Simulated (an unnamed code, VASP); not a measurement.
## KSrYWO6 in two plane-wave programs

Aim: how closely do two programs agree when they are given the same cell, functional and k mesh? The cell is taken from a series of runs on this material, whose earlier steps may have relaxed, scaled, displaced or heated it; both programs get it as it stands.

Method: plane waves, with VASP 6.6.1 beside it; HSE06, in the unnamed code.

### Step 1. The structure

It takes space group F-43m (No. 216, cubic). The conventional cell has a = 8.387 Å, b = 8.387 Å, c = 8.387 Å, α = 90.00°, β = 90.00°, γ = 90.00°. Nearest to K lie 12 O at 2.97 Å. Nearest to Sr lie 12 O at 2.97 Å. Nearest to Y lie 6 O at 2.25 Å. Nearest to W lie 6 O at 1.94 Å. Nearest to O lie 1 W at 1.94 Å and 1 Y at 2.25 Å and 2 K at 2.97 Å and 2 Sr at 2.97 Å. Farther neighbours and most contacts between anions are not listed.

Coordinates:

```
K Sr Y W O
1.0
     0.00000    4.19349    4.19349
     4.19349    0.00000    4.19349
     4.19349    4.19349    0.00000
K Sr Y W O
1 1 1 1 6
Direct
  0.25000 0.25000 0.25000
  0.75000 0.75000 0.75000
  0.50000 0.50000 0.50000
  0.00000 0.00000 0.00000
  0.76852 0.23148 0.23148
  0.23148 0.76852 0.76852
  0.76852 0.76852 0.23148
  0.23148 0.23148 0.76852
  0.23148 0.76852 0.23148
  0.76852 0.23148 0.76852
```

### Step 2. VASP: single point, HSE06

A single point takes one fixed geometry, so differences don't come from the geometry; what else differs is listed under the comparison.

Lines of VASP's logs that name or quote its potential files are left out.

The run reads the wave functions of an earlier VASP run, which isn't shown here.

Contents of INCAR:

```
SYSTEM = KSrYWO6
PREC = Accurate
ENCUT = 520
EDIFF = 1E-06
NELM = 100
ISMEAR = 0
SIGMA = 0.01
LREAL = .FALSE.
ALGO = Normal
LHFCALC = .TRUE.
AEXX = 0.25
GGA = PE
HFSCREEN = 0.208
LASPH = .TRUE.
NBANDS = 46
PRECFOCK = Fast
LORBIT = 11
LWAVE = .FALSE.
LCHARG = .FALSE.
KPAR = 8
NCORE = 2
ISIF = 2
```

Contents of POSCAR:

```
KSrYWO6
1.0
    0.0000000000      4.1934914600      4.1934914600
    4.1934914600      0.0000000000      4.1934914600
    4.1934914600      4.1934914600      0.0000000000
K Sr Y W O
1 1 1 1 6
Direct
    0.2500000000      0.2500000000      0.2500000000
    0.7500000000      0.7500000000      0.7500000000
    0.5000000000      0.5000000000      0.5000000000
    0.0000000000      0.0000000000      0.0000000000
    0.7685208508      0.2314791492      0.2314791492
    0.2314791492      0.7685208508      0.7685208508
    0.7685208508      0.7685208508      0.2314791492
    0.2314791492      0.2314791492      0.7685208508
    0.2314791492      0.7685208508      0.2314791492
    0.7685208508      0.2314791492      0.7685208508
```

Contents of KPOINTS:

```
Automatic mesh
0
Gamma
4 4 4
0 0 0
```

PAW data sets: K_sv, Sr_sv, Y_sv, W and O (PBE family, release 64).

Started as:

```
$ mpirun -np 16 vasp_std
```

Numbers of over 12 decimals in the logs are rounded to 6 here.

Log:

```text
[banner, memory and clock lines left out]
running   16 mpi-ranks, on    1 nodes
 distrk:  each k-point on    2 cores,    8 groups
 distr:  one band on    2 cores,    1 groups

 POSCAR found type information on POSCAR K SrY W O
 POSCAR found :  5 types and      10 ions
 LDA part: xc-table for (Slater+PW92), standard interpolation
 found WAVECAR, reading the header
 POSCAR, INCAR and KPOINTS ok, starting setup
 FFT: planning ... GRIDC
 FFT: planning ... GRID_SOFT
 FFT: planning ... GRID
 reading WAVECAR
 the WAVECAR file was read successfully
 initial charge from wavefunction
 entering main loop
       N       E                     dE             d eps       ncg     rms          rms(c)
DAV:   1    -0.946373211943E+02   -0.94637E+02   -0.24625E+00   736   0.117E+01    0.123E+01
DAV:   2    -0.945748103007E+02    0.62511E-01   -0.24766E-01   938   0.244E+00    0.655E+00
DAV:   3    -0.945738169553E+02    0.99335E-03   -0.52905E-02   960   0.107E+00    0.352E+00
DAV:   4    -0.945694330448E+02    0.43839E-02   -0.94720E-03   922   0.543E-01    0.232E+00
DAV:   5    -0.945687261330E+02    0.70691E-03   -0.38131E-03   992   0.289E-01    0.145E+00
DAV:   6    -0.945684897439E+02    0.23639E-03   -0.56289E-04  1152   0.119E-01    0.786E-01
DAV:   7    -0.945684325468E+02    0.57197E-04   -0.15260E-04  1122   0.588E-02    0.448E-01
DAV:   8    -0.945684155022E+02    0.17045E-04   -0.30907E-05  1056   0.296E-02    0.273E-01
DAV:   9    -0.945684114873E+02    0.40149E-05   -0.10096E-05  1016   0.176E-02    0.163E-01
DAV:  10    -0.945684109506E+02    0.53666E-06   -0.20478E-06   760   0.905E-03
   1 F= -.94568411E+02 E0= -.94568411E+02  d E =-.195218E-37
```

OUTCAR, selected parts (step 2):

```text
ion  position               nearest neighbor table
   1  0.250  0.250  0.250-   4 3.63   4 3.63   4 3.63   3 3.63   3 3.63   3 3.63   4 3.63   3 3.63
                             2 4.19   2 4.19   2 4.19   2 4.19   2 4.19   2 4.19
   2  0.750  0.750  0.750-   6 2.97   7 2.97  10 2.97   5 2.97   7 2.97   9 2.97   5 2.97   8 2.97
                            10 2.97   6 2.97   8 2.97   9 2.97   3 3.63   3 3.63   4 3.63   3 3.63
   3  0.500  0.500  0.500-   5 2.25   6 2.25   7 2.25   8 2.25   9 2.25  10 2.25   1 3.63   1 3.63
                             1 3.63   2 3.63   2 3.63   2 3.63   2 3.63   1 3.63
   4  0.000  0.000  0.000-   5 1.94   6 1.94   7 1.94   8 1.94   9 1.94  10 1.94   2 3.63   2 3.63
                             2 3.63   1 3.63   1 3.63   1 3.63   2 3.63   1 3.63
   5  0.769  0.231  0.231-   4 1.94   3 2.25   2 2.97   2 2.97
   6  0.231  0.769  0.769-   4 1.94   3 2.25   2 2.97   2 2.97
   7  0.769  0.769  0.231-   4 1.94   3 2.25   2 2.97   2 2.97
   8  0.231  0.231  0.769-   4 1.94   3 2.25   2 2.97   2 2.97
   9  0.231  0.769  0.231-   4 1.94   3 2.25   2 2.97   2 2.97
  10  0.769  0.231  0.769-   4 1.94   3 2.25   2 2.97   2 2.97

  LATTYP: Found a face centered cubic cell.
 ALAT       =     8.3869829200

 Subroutine GETGRP returns: Found 24 space group operations
 (whereof 24 operations were pure point group operations)

The static configuration has the point symmetry T_d .

 Found      8 irreducible k-points:

   k-points           NKPTS =      8   k-points in BZ     NKDIM =     64   number of bands    NBANDS=     46

   dimension x,y,z NGX =    48 NGY =   48 NGZ =   48
   dimension x,y,z NGXF=    96 NGYF=   96 NGZF=   96

   ENCUT  =  520.0 eV  38.22 Ry    6.18 a.u.  11.03 11.03 11.03*2*pi/ulx,y,z

   NELECT =      72.0000    total number of electrons

 k-points in reciprocal lattice and weights: Automatic mesh
   0.00000000  0.00000000  0.00000000       0.016
   0.25000000  0.00000000  0.00000000       0.125
   0.50000000  0.00000000  0.00000000       0.062
   0.25000000  0.25000000  0.00000000       0.094
   0.50000000  0.25000000  0.00000000       0.375
  -0.25000000  0.25000000  0.00000000       0.188
   0.50000000  0.50000000  0.00000000       0.047
  -0.25000000  0.50000000  0.25000000       0.094

  exchange ACFDT corr.  =         0.00000000  see jH, gK, PRB 81, 115126

 average (electrostatic) potential at core
       1 -28.5498       2 -33.9894       3 -32.0468       4 -41.2381       5 -65.5843
       6 -65.5843       7 -65.5843       8 -65.5843       9 -65.5844      10 -65.5844

 E-fermi :   0.7085

 k-point     1 :       0.0000    0.0000    0.0000
  band No.  band energies     occupation
    ...
     32       0.0235      2.00000
     33       0.0235      2.00000
     34       0.6198      2.00000
     35       0.6198      2.00000
     36       0.6198      2.00000
     37       4.3490      0.00000
     38       4.3490      0.00000
     39       4.3490      0.00000
     40       6.9856      0.00000
     41       7.9433      0.00000
    ...

 k-point     2 :       0.2500    0.0000    0.0000
  band No.  band energies     occupation
    ...
     32      -0.2677      2.00000
     33      -0.2676      2.00000
     34       0.3699      2.00000
     35       0.3700      2.00000
     36       0.4839      2.00000
     37       4.7354      0.00000
     38       4.8517      0.00000
     39       4.8517      0.00000
     40       7.7512      0.00000
     41       8.3013      0.00000
    ...

 k-point     3 :       0.5000    0.0000    0.0000
  band No.  band energies     occupation
    ...
     32      -0.3951      2.00000
     33      -0.1493      2.00000
     34       0.0835      2.00000
     35       0.0836      2.00000
     36       0.2886      2.00000
     37       5.1488      0.00000
     38       5.3359      0.00000
     39       5.3359      0.00000
     40       8.1781      0.00000
     41       8.1781      0.00000
    ...

  Total       -6.2094268     -6.2094268     -6.2094268      0.0000000      0.0000000     -0.0000000
  in kB      -67.4535498    -67.4535498    -67.4535498      0.0000000      0.0000000     -0.0000000
  external PRESSURE =     -67.4535498 kB  Pullay stress =       0.0000000 kB

  energy-cutoff  :      520.00
  volume of cell :      147.49
      direct lattice vectors                 reciprocal lattice vectors
     0.000000000  4.193491460  4.193491460    -0.119232388  0.119232388  0.119232388
     4.193491460  0.000000000  4.193491460     0.119232388 -0.119232388  0.119232388
     4.193491460  4.193491460  0.000000000     0.119232388  0.119232388 -0.119232388

 POSITION                                       TOTAL-FORCE (eV/Angst)
 -----------------------------------------------------------------------------------
      2.09675      2.09675      2.09675        -0.000000     -0.000000     -0.000000
      6.29024      6.29024      6.29024        -0.000000     -0.000000     -0.000000
      4.19349      4.19349      4.19349        -0.000000     -0.000000     -0.000000
      0.00000      0.00000      0.00000        -0.000000     -0.000000      0.000000
      1.94141      4.19349      4.19349        -0.435853     -0.000000      0.000000
      6.44557      4.19349      4.19349         0.435853     -0.000000      0.000000
      4.19349      4.19349      6.44557        -0.000000     -0.000000      0.435853
      4.19349      4.19349      1.94141        -0.000000     -0.000000     -0.435853
      4.19349      1.94141      4.19349        -0.000000     -0.435853      0.000000
      4.19349      6.44557      4.19349        -0.000000      0.435853      0.000000
 -----------------------------------------------------------------------------------
    total drift:                               -0.000001      0.000010     -0.000006

  FREE ENERGIE OF THE ION-ELECTRON SYSTEM (eV)
  ---------------------------------------------------
  free  energy   TOTEN  =       -94.5684109506 eV

  energy  without entropy=      -94.5684109506  energy(sigma->0) =      -94.56841095

 total charge
# of ion       s       p       d       f       tot
--------------------------------------------------
    1        1.958   5.633   0.026   0.000   7.617
    2        1.987   5.810   0.111   0.000   7.909
    3        2.172   6.527   0.939   0.171   9.810
    4        0.839   1.142   4.054   0.000   6.035
    5        1.567   3.500   0.000   0.000   5.067
    6        1.567   3.500   0.000   0.000   5.067
    7        1.567   3.500   0.000   0.000   5.067
    8        1.567   3.500   0.000   0.000   5.067
    9        1.567   3.500   0.000   0.000   5.067
   10        1.567   3.500   0.000   0.000   5.067
--------------------------------------------------
tot         16.355  40.113   5.131   0.171  61.771

[... 3 further parts left out ...]
```

The run ends at a pressure of -6.75 GPa, with forces up to 0.44 eV/Å.

(Continued in part 2 of 2.)

[Lines on the potential files, build, host, timing and source positions are cut from VASP's logs without a mark.]

[Logs are printed without paths, hosts, clocks, repeated set-up lines and the standing remarks that a program may print on its own settings, such as how far it seeks lower states.]

[Hosts, paths, dates, database ids (printed as entryN), source tags and the programs' standing remarks are cut or masked in the printed files.]

[VASP runs that did not converge can be left out without a line of their own.]
